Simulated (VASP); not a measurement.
# LiMg2 (P-62m) in VASP: further runs, part 2 of 2

VASP 6.6.1.

### Step 4. Single point, PBEsol

This run uses another cell than the first one, of 21.32 Å³/atom, 1.128 times its volume.

INCAR

```
SYSTEM = LiMg2
ALGO = Normal
EDIFF = 1E-6
ENCUT = 520
GGA = PS
ISIF = 2
ISMEAR = -1
LASPH = .True.
LCHARG = .False.
LREAL = .False.
LWAVE = .False.
NBANDS = 16
NELM = 100
PREC = Accurate
SIGMA = 0.1
```

KPOINTS

```
k-points
0
Gamma
  6 6 5
  0 0 0
```

POSCAR

```
LiMg2
1.0
    5.4248384129      0.0000000000      0.0000000000
   -2.7124192065      4.6980478770      0.0000000000
    0.0000000000      0.0000000000      5.0192483305
Li Mg
2 4
Direct
    0.6666666667      0.3333333333      0.5000000000
    0.3333333333      0.6666666667      0.5000000000
    0.6602651515      0.0000000000      0.0000000000
    0.3397348485      0.3397348485      0.0000000000
    0.0000000000      0.6602651515      0.0000000000
    0.0000000000      0.0000000000      0.5000000000
```

Potentials or basis: VASP PAW PBE potentials, release 64 (Li_sv, Mg).

The run is started by

```sh
> cat potpaw_PBE.64/Li_sv/POTCAR potpaw_PBE.64/Mg/POTCAR > POTCAR
> mpirun -np 1 vasp_std > vasp.out
```

OUTCAR:

```text
SYSTEM = LiMg2
   EDIFF = 1E-6
   ENCUT = 520
   GGA = PS
   ISIF = 2
   ISMEAR = -1
   LASPH = .True.
   LREAL = .False.
   NELM = 100
   PREC = Accurate

 ion  position               nearest neighbor table
   1  0.667  0.333  0.500-   3 3.08   3 3.08   5 3.08   5 3.08   4 3.08   4 3.08
   2  0.333  0.667  0.500-   5 3.08   5 3.08   3 3.08   3 3.08   4 3.08   4 3.08
   3  0.660  0.000  0.000-   1 3.08   1 3.08   2 3.08   2 3.08   5 3.10   5 3.10   4 3.10   4 3.10
                             6 3.11   6 3.11   4 3.19   5 3.19
   4  0.340  0.340  0.000-   1 3.08   1 3.08   2 3.08   2 3.08   5 3.10   3 3.10   5 3.10   3 3.10
                             6 3.11   6 3.11   3 3.19   5 3.19
   5  0.000  0.660  0.000-   2 3.08   2 3.08   1 3.08   1 3.08   3 3.10   4 3.10   3 3.10   4 3.10
                             6 3.11   6 3.11   4 3.19   3 3.19
   6  0.000  0.000  0.500-   4 3.11   4 3.11   3 3.11   3 3.11   5 3.11   5 3.11

  LATTYP: Found a hexagonal cell.
 ALAT       =     5.4248384129
 C/A-ratio  =     0.9252346242

  Lattice vectors:

 A1 = (   5.4248384129,   0.0000000000,   0.0000000000)
 A2 = (  -2.7124192065,   4.6980478770,   0.0000000000)
 A3 = (   0.0000000000,   0.0000000000,   5.0192483305)

Analysis of symmetry for initial positions (statically):
=====================================================================
 Subroutine PRICEL returns:
 Original cell was already a primitive cell.

 Routine SETGRP: Setting up the symmetry group for a
 hexagonal supercell.

 Subroutine GETGRP returns: Found 12 space group operations
 (whereof 12 operations were pure point group operations)
 out of a pool of 24 trial point group operations.

The static configuration has the point symmetry D_3h.

Analysis of symmetry for dynamics (positions and initial velocities):
=====================================================================
 Subroutine PRICEL returns:
[... 136 lines left out ...]
  Thomas-Fermi vector in A             =   1.886929
   LORBIT       =      0    0 simple, 1 ext, 2 COOP (PROOUT), +10 PAW based schemes
   GGA     = PS    functional components
   LHFCALC =     F    Hartree Fock is set to
   AEXX    =    0.0000 exact exchange contribution
   IVDW    =     0    specifies the selected vdW correction
   LEPSILON=     F    determine dielectric tensor
   LRPA    =     F    only Hartree local field effects (RPA)
 non-spin polarized calculation
  energy-cutoff  :      520.00
  volume of cell :      127.92
 maximum number of plane-waves:      3488
   NGX = 21   NGY = 21   NGZ = 19

 number of electron      14.0000003 magnetization

 Free energy of the ion-electron system (eV)
  ---------------------------------------------------
  ext. energy  EPLUGINS =         0.00000000
  ---------------------------------------------------
  free energy    TOTEN  =       -11.05813241 eV

  energy without entropy =      -10.98670324  energy(sigma->0) =      -11.02241783

 E-fermi :   2.0469     XC(G=0):  -8.1918

 val. band max:        1.9465457434   @ k =   0.0000   0.0000   0.0000
 cond. band min:       2.1634121468   @ k =   0.0000   0.0000   0.2000
 fundamental gap:      0.2168664034
 Fermi energy:         2.0468912607

 k-point     1 :       0.0000    0.0000    0.0000
  band No.  band energies     occupation
      1     -43.6006      2.00000
      2     -43.5932      2.00000
      3      -4.1432      2.00000
      4       0.9847      1.99995
      5       1.7238      1.92400
      6       1.9465      1.46347
[... 376 lines left out ...]
      3      -1.5520      2.00000
      4      -1.1354      2.00000
      5      -1.1354      2.00000
      6      -0.3263      2.00000
[... 8 lines left out ...]
     15       8.7616      0.00000
     16       9.0241      0.00000

------------------------ aborting loop because EDIFF is reached ----------------------------------------

  FORCE on cell =-STRESS in cart. coord.  units (eV):
  Direction    XX          YY          ZZ          XY          YZ          ZX
  --------------------------------------------------------------------------------------
  -------------------------------------------------------------------------------------
  Total       -0.0434966     -0.0434966      0.0038888      0.0000000      0.0000000      0.0000000
  in kB       -0.5447827     -0.5447827      0.0487061      0.0000000      0.0000000      0.0000000
  external PRESSURE =      -0.3469531 kB  Pullay stress =       0.0000000 kB

 VOLUME and BASIS-vectors are now :
 -----------------------------------------------------------------------------
  energy-cutoff  :      520.00
  volume of cell :      127.92
      direct lattice vectors                 reciprocal lattice vectors
     5.424838413  0.000000000  0.000000000     0.184337288  0.106427183  0.000000000
    -2.712419206  4.698047877  0.000000000     0.000000000  0.212854366  0.000000000
     0.000000000  0.000000000  5.019248330     0.000000000  0.000000000  0.199233019

 POSITION                                       TOTAL-FORCE (eV/Angst)
 -----------------------------------------------------------------------------------
      2.71242      1.56602      2.50962         0.000000     -0.000000      0.000000
     -0.00000      3.13203      2.50962         0.000000      0.000000      0.000000
      3.58183      0.00000      0.00000         0.004111      0.000000      0.000000
      0.92150      1.59609      0.00000        -0.002056     -0.003560      0.000000
     -1.79092      3.10196      0.00000        -0.002056      0.003560      0.000000
      0.00000      0.00000      2.50962         0.000000     -0.000000      0.000000
 -----------------------------------------------------------------------------------
    total drift:                                0.000000      0.000000     -0.000000

  FREE ENERGIE OF THE ION-ELECTRON SYSTEM (eV)
  ---------------------------------------------------
  free  energy   TOTEN  =       -11.0581324084 eV

  energy  without entropy=      -10.9867032419  energy(sigma->0) =      -11.02241783
```

OSZICAR:

```text
N       E                     dE             d eps       ncg     rms          rms(c)
DAV:   1     0.300533839044E+02    0.30053E+02   -0.51247E+03   672   0.729E+02
DAV:   2    -0.397366467321E+01   -0.34027E+02   -0.32400E+02   888   0.143E+02
DAV:   3    -0.111818917508E+02   -0.72082E+01   -0.71160E+01  1232   0.298E+01
DAV:   4    -0.112886098674E+02   -0.10672E+00   -0.10664E+00   800   0.719E+00
DAV:   5    -0.112919136762E+02   -0.33038E-02   -0.33037E-02  1024   0.933E-01    0.174E+00
DAV:   6    -0.111212437890E+02    0.17067E+00   -0.13721E-01   824   0.117E+00    0.103E+00
DAV:   7    -0.110616348779E+02    0.59609E-01   -0.11003E-01   912   0.102E+00    0.321E-01
DAV:   8    -0.110581661175E+02    0.34688E-02   -0.11357E-02   832   0.536E-01    0.390E-02
DAV:   9    -0.110581386579E+02    0.27460E-04   -0.30634E-04   920   0.958E-02    0.169E-02
DAV:  10    -0.110581330132E+02    0.56447E-05   -0.42721E-05   888   0.371E-02    0.333E-03
DAV:  11    -0.110581324084E+02    0.60476E-06   -0.31636E-06   912   0.106E-02
   1 F= -.11058132E+02 E0= -.11022418E+02  d E =-.714292E-01
```

Run time: 16 s. Hardware: 1 thread of Intel Xeon 6975P-C (Granite Rapids), shared host; peak memory 0.24 GiB.

What came out:

- Free energy: -11.0581 eV
- Largest force: 0.004 eV/Å
- Band gap on the k mesh: none (metal or under the smearing width)

Forces on the atoms (eV/Å):
```
Li   0.000  0.000  0.000
Li   0.000  0.000  0.000
Mg   0.004  0.000  0.000
Mg  -0.002 -0.004  0.000
Mg  -0.002  0.004  0.000
Mg   0.000  0.000  0.000
```

Caveat: the cutoff is under 1.25 times the usual one of these potentials, so pressure, stress and relaxed cells hold a basis-set (Pulay) error; the PAW data sets were made with another functional, which shifts forces and pressure a little.

### Step 5. Relaxation of cell and atoms, BLYP+D3(BJ)

This run uses another cell than the first one, of 21.36 Å³/atom, 1.130 times its volume.

INCAR

```
PREC = Accurate ; ENCUT = 600
EDIFF = 1E-7 ; ISMEAR = -1
SIGMA = 0.1 ; LREAL = F
LASPH = T ; NELM = 60
ALGO = Normal ; ISIF = 3
LWAVE = F ; LCHARG = F
GGA = B5 ; ALDAX = 1.0
AGGAX = 1.0 ; AGGAC = 1.0
ALDAC = 0.0 ; IVDW = 12
VDW_S6 = 1.0 ; VDW_S8 = 2.6996
VDW_A1 = 0.4298 ; VDW_A2 = 4.2359
IBRION = 2 ; NSW = 80
EDIFFG = -0.01
```

KPOINTS

```
Automatic mesh
0
Gamma
  6 6 5
```

POSCAR

```
LiMg2
1.0
    5.4149960000      0.0000000000      0.0000000000
   -2.7074980000      4.6895240000      0.0000000000
    0.0000000000      0.0000000000      5.0468450000
Li Mg
2 4
Direct
    0.6666666667      0.3333333333      0.5000000000
    0.3333333333      0.6666666667      0.5000000000
    0.6614560000      0.0000000000      0.0000000000
    0.3385440000      0.3385440000      0.0000000000
    0.0000000000      0.6614560000      0.0000000000
    0.0000000000      0.0000000000      0.5000000000
```

The run is started by

```sh
> cat potpaw_PBE.64/Li_sv/POTCAR potpaw_PBE.64/Mg/POTCAR > POTCAR
> mpirun -np 1 vasp_std > vasp.out
```

Run time: 3.1 min. Hardware: 1 thread of Intel Xeon 6975P-C (Granite Rapids), shared host; peak memory 0.33 GiB.

The run converged. Its results:

```yaml
Free_energy: -10.0667 eV
Relaxed_volume: 18.88 Å³/atom
Relaxed_cell: a = 5.218 Å, b = 5.218 Å, c = 4.804 Å, α = 90.00°, β = 90.00°, γ = 120.00°
Space_group_after_relaxing_to_0.05_Å: P-62m (No. 189)
Energy_gained_by_relaxing: 28.5 meV/atom
Ionic_steps: 6
Pressure_after_relaxing: 0.0 GPa
Band_gap_on_the_k_mesh: none (metal or under the smearing width)
Dispersion_energy_per_atom: -0.644 eV
```

Forces in eV/Å, atoms in the order of the input:
```
Li   0.000  0.000  0.000
Li   0.000  0.000  0.000
Mg  -0.003  0.000  0.000
Mg   0.001  0.002  0.000
Mg   0.001 -0.002  0.000
Mg   0.000  0.000  0.000
```

The path:
| step | energy change (eV) | largest force (eV/Å) | pressure (GPa) | volume (Å³) |
| --- | --- | --- | --- | --- |
| 1 | 0.0000 | 0.0410 | -3.28 | 128.16 |
| 2 | -0.1288 | 0.0528 | -1.79 | 120.22 |
| 3 | -0.1693 | 0.0666 | -0.11 | 113.73 |
| 4 | -0.1694 | 0.0679 | 0.02 | 113.28 |
| 5 | -0.1701 | 0.0496 | 0.02 | 113.28 |
| 6 | -0.1709 | 0.0029 | 0.01 | 113.27 |

Final structure:
```xyz
6
Lattice="5.2176 0.0000 0.0000 -2.6088 4.5185 0.0000 0.0000 0.0000 4.8044" Properties=species:S:1:pos:R:3 pbc="T T T"
Li    2.6088    1.5062    2.4022
Li    0.0000    3.0124    2.4022
Mg    3.4333    0.0000    0.0000
Mg    0.8921    1.5452    0.0000
Mg   -1.7167    2.9734    4.8044
Mg    0.0000    0.0000    2.4022
```

Levels at points of the mesh, in eV from the Fermi level:
```tsv
k point	band 5	band 6	band 7	band 8	band 9	band 10
(0.00, 0.00, 0.00)	-0.27	-0.11	-0.11	0.26	0.26	0.65
(0.50, 0.00, 0.00)	-1.70	-1.23	0.50	0.61	1.45	1.98
```

Caveat: the cutoff is under 1.25 times the usual one of these potentials, so pressure, stress and relaxed cells hold a basis-set (Pulay) error; the PAW data sets were made with another functional, which shifts forces and pressure a little; pairwise dispersion overbinds metals, which lowers pressure and volume.

### Step 6. Relaxation of cell and atoms, PBEsol+D3(BJ)

This run uses another cell than the first one, of 21.36 Å³/atom, 1.130 times its volume.

INCAR

```
PREC = Accurate ; ENCUT = 600
EDIFF = 1E-7 ; ISMEAR = -1
SIGMA = 0.1 ; LREAL = F
LASPH = T ; NELM = 80
ALGO = Normal ; ISIF = 3
LWAVE = F ; LCHARG = F
GGA = PS ; IVDW = 12
IBRION = 2 ; NSW = 80
EDIFFG = -0.01
```

KPOINTS

```
regular mesh
0
Gamma
  6 6 5
```

POSCAR is that of step 5.

Potentials or basis: VASP PAW PBE potentials, release 64 (Li_sv, Mg).

The run is started by

```sh
> cat potpaw_PBE.64/Li_sv/POTCAR potpaw_PBE.64/Mg/POTCAR > POTCAR
> mpirun -np 1 vasp_std > vasp.out
```

Wall time 70 s (1 thread of Intel Xeon 6975P-C (Granite Rapids), shared host); peak memory 0.32 GiB.

It converged, with:

```
Free energy                            : -12.4796 eV
Relaxed volume                         : 20.02 Å³/atom
Relaxed cell                           : a = 5.314 Å, b = 5.314 Å, c = 4.913 Å, α = 90.00°, β = 90.00°, γ = 120.00°
Space group after relaxing (to 0.05 Å) : P-62m (No. 189)
Energy gained by relaxing              : 8.5 meV/atom
Ionic steps                            : 7
Pressure after relaxing                : 0.0 GPa
Largest force after relaxing           : 0.007 eV/Å
Band gap on the k mesh                 : none (metal or under the smearing width)
Dispersion energy per atom             : -0.244 eV
```

Forces in eV/Å, atoms in the order of the input:
```
Li   0.000  0.000  0.000
Li   0.000  0.000  0.000
Mg  -0.007  0.000  0.000
Mg   0.004  0.006  0.000
Mg   0.004 -0.006  0.000
Mg   0.000  0.000  0.000
```

Stress tensor (GPa, compression positive):
```
-0.03  0.00  0.00
 0.00 -0.03  0.00
 0.00  0.00  0.06
```

The path:
| step | energy change (eV) | largest force (eV/Å) | pressure (GPa) | volume (Å³) |
| --- | --- | --- | --- | --- |
| 1 | 0.0000 | 0.0166 | -1.89 | 128.16 |
| 2 | -0.0408 | 0.0261 | -0.87 | 123.55 |
| 3 | -0.0505 | 0.0340 | -0.05 | 120.34 |
| 4 | -0.0505 | 0.0346 | 0.01 | 120.11 |
| 5 | -0.0507 | 0.0264 | 0.01 | 120.12 |
| 6 | -0.0510 | 0.0028 | 0.00 | 120.13 |
| 7 | -0.0510 | 0.0071 | 0.00 | 120.13 |

Final structure:
```
CELL_PARAMETERS angstrom
5.31360 0.00000 0.00000
-2.65680 4.60172 0.00000
0.00000 0.00000 4.91276
ATOMIC_POSITIONS crystal
Li 0.66667 0.33333 0.50000
Li 0.33333 0.66667 0.50000
Mg 0.65995 0.00000 0.00000
Mg 0.34005 0.34005 0.00000
Mg 0.00000 0.65995 0.00000
Mg 0.00000 0.00000 0.50000
```

Levels at points of the mesh, in eV from the Fermi level:
| k point | band 5 | band 6 | band 7 | band 8 | band 9 | band 10 |
| --- | --- | --- | --- | --- | --- | --- |
| (0.00, 0.00, 0.00) | -0.25 | -0.13 | -0.13 | 0.29 | 0.29 | 0.68 |
| (0.50, 0.00, 0.00) | -1.64 | -1.17 | 0.46 | 0.59 | 1.35 | 1.89 |

Caveat: the cutoff is under 1.25 times the usual one of these potentials, so pressure, stress and relaxed cells hold a basis-set (Pulay) error; the PAW data sets were made with another functional, which shifts forces and pressure a little; pairwise dispersion overbinds metals, which lowers pressure and volume.

### Step 7. Relaxation of cell and atoms, PBEsol

This run uses another cell than the first one, of 21.36 Å³/atom, 1.130 times its volume.

INCAR

```
SYSTEM = LiMg2
PREC     = Accurate       ! precision mode
ENCUT    = 600            ! plane-wave cutoff, eV
EDIFF    = 1E-6           ! SCF threshold, eV
ISMEAR   = -1             ! smearing method
SIGMA    = 0.1            ! smearing width, eV
LREAL    = .FALSE.        ! projectors in reciprocal space
LASPH    = .TRUE.         ! aspherical terms in the spheres
NELM     = 80             ! most SCF steps
ALGO     = Normal         ! electronic algorithm
ISIF     = 3              ! what is computed and relaxed
LWAVE    = .FALSE.        ! write WAVECAR
LCHARG   = .FALSE.        ! write CHGCAR
GGA      = PS             ! functional
IBRION   = 2              ! ionic algorithm
NSW      = 80             ! ionic steps
EDIFFG   = -0.01          ! ionic threshold
```

KPOINTS

```
regular mesh
0
G
  6 6 5
  0 0 0
```

POSCAR is that of step 6.

The run is started by

```sh
> cat potpaw_PBE.64/Li_sv/POTCAR potpaw_PBE.64/Mg/POTCAR > POTCAR
> mpirun -np 1 vasp_std > vasp.out
```

Wall time 37 s (1 thread of Intel Xeon 6975P-C (Granite Rapids), shared host); peak memory 0.31 GiB.

Results (log left out):

| Quantity | Value |
| --- | --- |
| Free energy | -11.0596 eV |
| Relaxed volume | 21.28 Å³/atom |
| Relaxed cell | a = 5.420 Å, b = 5.420 Å, c = 5.019 Å, α = 90.00°, β = 90.00°, γ = 120.00° |
| Space group after relaxing (to 0.05 Å) | P-62m (No. 189) |
| Energy gained by relaxing | 0.2 meV/atom |
| Ionic steps | 4 |
| Pressure after relaxing | 0.0 GPa |
| Largest force after relaxing | 0.010 eV/Å |
| Band gap on the k mesh | none (metal or under the smearing width) |

Forces in eV/Å, atoms in the order of the input:
```
Li   0.000  0.000  0.000
Li   0.000  0.000  0.000
Mg  -0.010  0.000  0.000
Mg   0.005  0.009  0.000
Mg   0.005 -0.009  0.000
Mg   0.000  0.000  0.000
```

The path:
| step | energy change (eV) | largest force (eV/Å) | pressure (GPa) | volume (Å³) |
| --- | --- | --- | --- | --- |
| 1 | 0.0000 | 0.0163 | -0.10 | 128.16 |
| 2 | -0.0006 | 0.0150 | -0.04 | 127.92 |
| 3 | -0.0009 | 0.0133 | 0.03 | 127.61 |
| 4 | -0.0009 | 0.0099 | 0.01 | 127.68 |

Final structure:
```xyz
6
Lattice="5.4197 0.0000 0.0000 -2.7099 4.6936 0.0000 0.0000 0.0000 5.0191" Properties=species:S:1:pos:R:3 pbc="T T T"
Li    2.7099    1.5645    2.5096
Li    0.0000    3.1291    2.5096
Mg    3.5822    0.0000    0.0000
Mg    0.9188    1.5913    0.0000
Mg    3.6286    3.1023    5.0191
Mg    0.0000    0.0000    2.5096
```

Levels at points of the mesh, in eV from the Fermi level:
| k point | band 5 | band 6 | band 7 | band 8 | band 9 | band 10 |
| --- | --- | --- | --- | --- | --- | --- |
| (0.00, 0.00, 0.00) | -0.32 | -0.10 | -0.10 | 0.25 | 0.25 | 0.63 |
| (0.50, 0.00, 0.00) | -1.58 | -1.17 | 0.43 | 0.60 | 1.25 | 1.79 |

Caveat: the cutoff is under 1.25 times the usual one of these potentials, so pressure, stress and relaxed cells hold a basis-set (Pulay) error; the PAW data sets were made with another functional, which shifts forces and pressure a little.

### Step 8. The runs side by side

```tsv
task	level	cell	cutoff (eV)	gap on the mesh (eV)	pressure (GPa)	relaxed volume (Å³/atom)	largest force (eV/Å)
single point	BLYP+D3(BJ)	P-62m, 18.9 Å³/atom	520	none	-	-	-
single point	PBEsol+D3(BJ)	P-62m, 20.05 Å³/atom	520	none	-	-	-
single point	PBEsol	P-62m, 21.32 Å³/atom	520	none	-	-	-
relaxation of cell and atoms	BLYP+D3(BJ)	relaxed	600	none	0.0	18.88	-
relaxation of cell and atoms	PBEsol+D3(BJ)	relaxed	600	none	0.0	20.02	0.01
relaxation of cell and atoms	PBEsol	relaxed	600	none	0.0	21.28	0.01
```

Alike in all rows: potentials or basis VASP PAW PBE potentials, release 64 (Li_sv, Mg); no spin polarisation; k mesh 6 × 6 × 5; smearing fermi-dirac 0.1 eV.

Every run on the cell as given and a fine mesh finds a metal.

Caveats: the cutoff is under 1.25 times the usual one of these potentials, so pressure, stress and relaxed cells hold a basis-set (Pulay) error; the PAW data sets were made with another functional, which shifts forces and pressure a little; pairwise dispersion overbinds metals, which lowers pressure and volume (some runs).

Total energies depend on the potentials used, so only differences within one code and one set of settings carry meaning.
